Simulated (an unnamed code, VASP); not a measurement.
NbZn3: VASP beside the unnamed code

```
CELL_PARAMETERS angstrom
3.93400 0.00000 0.00000
0.00000 3.93400 0.00000
0.00000 0.00000 3.93400
ATOMIC_POSITIONS crystal
Nb 0.00000 0.00000 0.00000
Zn 0.00000 0.50000 0.50000
Zn 0.50000 0.00000 0.50000
Zn 0.50000 0.50000 0.00000
```

Alike in both runs: task single point; functional PBE; k mesh 10 × 10 × 10; occupations fermi-dirac, width 0.05 eV; no spin polarisation.

|  | VASP | unnamed code |
| --- | --- | --- |
| version | VASP 6.6.1 | unnamed code |
| potentials or method | VASP PAW PBE potentials, release 64 (Nb_sv, Zn), cutoff 520 eV | all-electron LAPW, scalar-relativistic |

```csv
,VASP,unnamed code,unnamed code less VASP
pressure (GPa),0.6,0.4,-0.27
```

The unnamed code ran all-electron here, so the differences hold the error of VASP's frozen core and of both bases.
